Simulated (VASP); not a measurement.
# LaP (Fm-3m) in VASP: a series of runs, part 2 of 2

VASP 6.6.1. Earlier steps stand in the parts before.

## 4. Electric field gradients, PBE (z stretched by -3 % at fixed volume, PAW files)

Input file INCAR:

```
PREC     = Accurate       # precision mode
ENCUT    = 520            # plane-wave cutoff, eV
EDIFF    = 1E-8           # SCF threshold, eV
ISMEAR   = -1             # smearing method
SIGMA    = 0.05           # smearing width, eV
LREAL    = False          # projectors in reciprocal space
LASPH    = True           # aspherical terms in the spheres
NELM     = 100            # most SCF steps
ALGO     = Normal         # electronic algorithm
ISIF     = 2              # what is computed and relaxed
LWAVE    = False          # write WAVECAR
LCHARG   = False          # write CHGCAR
GGA      = PE             # functional
LEFG     = True         
NBANDS   = 15             # bands
```

Input file KPOINTS:

```
Automatic mesh
0
Gamma
  10 10 10
```

Input file POSCAR:

```
LaP
1.0
    0.0000000000      3.0587303224      2.9221250000
    3.0587303224      0.0000000000      2.9221250000
    3.0587303224      3.0587303224      0.0000000000
La P
1 1
Direct
    0.0000000000      0.0000000000      0.0000000000
    0.5000000000      0.5000000000      0.5000000000
```

Potentials or basis: VASP PAW PBE potentials, release 64 (La, P).

The run is started by

```sh
> cat potpaw_PBE.64/La/POTCAR potpaw_PBE.64/P/POTCAR > POTCAR
> mpirun -np 1 vasp_std > vasp.out
```

OUTCAR:

```text
PREC = Accurate
   ENCUT = 520
   EDIFF = 1E-8
   ISMEAR = -1
   LREAL = False
   LASPH = True
   NELM = 100
   ISIF = 2
   GGA = PE

 ion  position               nearest neighbor table
   1  0.000  0.000  0.000-   2 2.92   2 2.92   2 3.06   2 3.06   2 3.06   2 3.06
   2  0.500  0.500  0.500-   1 2.92   1 2.92   1 3.06   1 3.06   1 3.06   1 3.06

  LATTYP: Found a body centered tetragonal cell.
 ALAT       =     4.3256979056
 C/A-ratio  =     1.3510536629

  Lattice vectors:

 A1 = (   0.0000000000,  -3.0587303224,  -2.9221250000)
 A2 = (   0.0000000000,   3.0587303224,  -2.9221250000)
 A3 = (   3.0587303224,   0.0000000000,   2.9221250000)

Analysis of symmetry for initial positions (statically):
=====================================================================
 Subroutine PRICEL returns:
 Original cell was already a primitive cell.

 Routine SETGRP: Setting up the symmetry group for a
 body centered tetragonal supercell.

 Subroutine GETGRP returns: Found 16 space group operations
 (whereof 16 operations were pure point group operations)
 out of a pool of 16 trial point group operations.

The static configuration has the point symmetry D_4h.

Analysis of symmetry for dynamics (positions and initial velocities):
=====================================================================
 Subroutine PRICEL returns:
 Original cell was already a primitive cell.

 Routine SETGRP: Setting up the symmetry group for a
 body centered tetragonal supercell.

 Subroutine GETGRP returns: Found 16 space group operations
 (whereof 16 operations were pure point group operations)
 out of a pool of 16 trial point group operations.

The dynamic configuration has the point symmetry D_4h.

 Subroutine INISYM returns: Found 16 space group operations
 (whereof 16 operations are pure point group operations),
 and found     1 'primitive' translations

----------------------------------------------------------------------------------------

                                     Primitive cell

  volume of cell :      54.6778

  direct lattice vectors                    reciprocal lattice vectors
     0.000000000  3.058730322  2.922125000    -0.163466520  0.163466520  0.171108354
     3.058730322  0.000000000  2.922125000     0.163466520 -0.163466520  0.171108354
     3.058730322  3.058730322  0.000000000     0.163466520  0.163466520 -0.171108354

  length of vectors
     4.230206343  4.230206343  4.325697906     0.287612022  0.287612022  0.287612022

  position of ions in fractional coordinates (direct lattice)
     0.000000000  0.000000000  0.000000000
     0.500000000  0.500000000  0.500000000

  ion indices of the primitive-cell ions
   primitive index   ion index
                 1           1
                 2           2

----------------------------------------------------------------------------------------

 KPOINTS: Automatic mesh

Automatic generation of k-mesh.
 Grid dimensions read from file:
 generate k-points for:   10   10   10

 Generating k-lattice:

  Cartesian coordinates                     Fractional coordinates (reciprocal lattice)
[... 81 lines left out ...]
  volume/ion in A,a.u.               =      27.34       184.49
  Fermi-wavevector in a.u.,A,eV,Ry     =   1.086870  2.053887 16.072390  1.181287
  Thomas-Fermi vector in A             =   2.223017
   LORBIT       =      0    0 simple, 1 ext, 2 COOP (PROOUT), +10 PAW based schemes
   GGA     = PE    functional components
   LHFCALC =     F    Hartree Fock is set to
   AEXX    =    0.0000 exact exchange contribution
   IVDW    =     0    specifies the selected vdW correction
   LEPSILON=     F    determine dielectric tensor
   LRPA    =     F    only Hartree local field effects (RPA)
 non-spin polarized calculation
  energy-cutoff  :      520.00
  volume of cell :       54.68
 maximum number of plane-waves:      1490
   NGX = 15   NGY = 15   NGZ = 17

 number of electron      16.0000000 magnetization

 Free energy of the ion-electron system (eV)
  ---------------------------------------------------
  ext. energy  EPLUGINS =         0.00000000
  ---------------------------------------------------
  free energy    TOTEN  =       -13.41465789 eV

  energy without entropy =      -13.41287911  energy(sigma->0) =      -13.41376850

 E-fermi :   6.5338     XC(G=0):  -9.6987

 val. band max:        6.5122528224   @ k =   0.4000   0.4000   0.0000
 cond. band min:       6.5460307526   @ k =   0.1000   0.0000   0.1000
 fundamental gap:      0.0337779302
 Fermi energy:         6.5338184871

 k-point     1 :       0.0000    0.0000    0.0000
  band No.  band energies     occupation
      1     -25.2884      2.00000
      2      -8.8291      2.00000
      3      -8.8066      2.00000
      4      -8.8066      2.00000
      5      -2.7056      2.00000
      6       6.5056      1.27480
      7       6.5056      1.27480
      8       6.6752      0.11180
      9       8.1427      0.00000
     10       8.1427      0.00000
     11       8.5272      0.00000
     12       8.9813      0.00000
     13       9.0967      0.00000
     14       9.1512      0.00000
[... 401 lines left out ...]
      2      -9.2984      2.00000
      3      -8.9908      2.00000
      4      -8.9793      2.00000
      5      -2.0002      2.00000
      6       4.7641      2.00000
      7       5.7886      2.00000
      8       5.9736      1.99997
      9       7.0327      0.00009
     10       9.3636      0.00000
     11       9.3885      0.00000
     12       9.4921      0.00000
     13       9.4950      0.00000
     14       9.6364      0.00000
     15       9.8189      0.00000

 [... further k-points ...]

------------------------ aborting loop because EDIFF is reached ----------------------------------------

  FORCE on cell =-STRESS in cart. coord.  units (eV):
  Direction    XX          YY          ZZ          XY          YZ          ZX
  --------------------------------------------------------------------------------------
  -------------------------------------------------------------------------------------
  Total       -0.3691178     -0.3691178      2.0070772      0.0000000      0.0000000     -0.0000000
  in kB      -10.8159426    -10.8159426     58.8116667      0.0000000      0.0000000     -0.0000000
  external PRESSURE =      12.3932605 kB  Pullay stress =       0.0000000 kB

 VOLUME and BASIS-vectors are now :
 -----------------------------------------------------------------------------
  energy-cutoff  :      520.00
  volume of cell :       54.68
      direct lattice vectors                 reciprocal lattice vectors
     0.000000000  3.058730322  2.922125000    -0.163466520  0.163466520  0.171108354
     3.058730322  0.000000000  2.922125000     0.163466520 -0.163466520  0.171108354
     3.058730322  3.058730322  0.000000000     0.163466520  0.163466520 -0.171108354

 POSITION                                       TOTAL-FORCE (eV/Angst)
 -----------------------------------------------------------------------------------
      0.00000      0.00000      0.00000        -0.000000      0.000000      0.000000
      3.05873      3.05873      2.92212         0.000000     -0.000000      0.000000
 -----------------------------------------------------------------------------------
    total drift:                                0.000000     -0.000000     -0.000000

  FREE ENERGIE OF THE ION-ELECTRON SYSTEM (eV)
  ---------------------------------------------------
  free  energy   TOTEN  =       -13.4146578856 eV

  energy  without entropy=      -13.4128791129  energy(sigma->0) =      -13.41376850

 Electric field gradients (V/A^2)
---------------------------------------------------------------------
 ion       V_xx      V_yy      V_zz      V_xy      V_xz      V_yz
---------------------------------------------------------------------
   1      33.979    33.979   -67.958    -0.000     0.000     0.000
   2       7.469     7.469   -14.939    -0.000    -0.000    -0.000
---------------------------------------------------------------------

 Electric field gradients after diagonalization (V/A^2)
 (convention: |V_zz| > |V_xx| > |V_yy|)
----------------------------------------------------------------------
 ion       V_xx      V_yy      V_zz     asymmetry (V_yy - V_xx)/ V_zz
----------------------------------------------------------------------
   1      33.979    33.979   -67.958       0.000
   2       7.469     7.469   -14.939       0.000
----------------------------------------------------------------------

           NMR quadrupolar parameters

 Cq : quadrupolar parameter    Cq=e*Q*V_zz/h
 eta: asymmetry parameters     (V_yy - V_xx)/ V_zz
 Q  : nuclear electric quadrupole moment in mb (millibarn)
----------------------------------------------------------------------
 ion       Cq(MHz)       eta       Q (mb)
----------------------------------------------------------------------
   1      -0.164       0.000       1.000
   2      -0.036       0.000       1.000
----------------------------------------------------------------------
```

It took 1.8 min on 1 thread of AMD EPYC 7R13 (Zen 3), shared host; peak memory 0.22 GiB.

What came out:

```
Free energy            : -13.4147 eV
Pressure               : 1.2 GPa
Band gap on the k mesh : none (metal or under the smearing width)
```

Stress tensor (GPa, compression positive):
```
-1.08  0.00  0.00
 0.00 -1.08  0.00
 0.00  0.00  5.88
```

Electric field gradients, principal values (V/Å²):
```csv
atom,Vxx,Vyy,Vzz
1 La,33.979,33.979,-67.958
2 P,7.469,7.469,-14.939
```

## 5. Summary

| task | cell | k mesh for the DOS | occupations for the DOS | gap on the mesh (eV) | pressure (GPa) |
| --- | --- | --- | --- | --- | --- |
| density of states | as given | 15 × 15 × 15 | tetrahedron | - | - |
| electric field gradients | as given | - | - | none | 0.9 |
| electric field gradients | z stretched by -3 % at fixed volume, PAW files | - | - | none | 1.2 |

Alike in all rows: level PBE; potentials or basis VASP PAW PBE potentials, release 64 (La, P); no spin polarisation; k mesh 10 × 10 × 10; cutoff (eV) 520; smearing fermi-dirac 0.05 eV.

Caveats: tetrahedron occupations give inexact forces and stress in metals (some runs).

Total energies depend on the potentials used, so only differences within one code and one set of settings carry meaning.
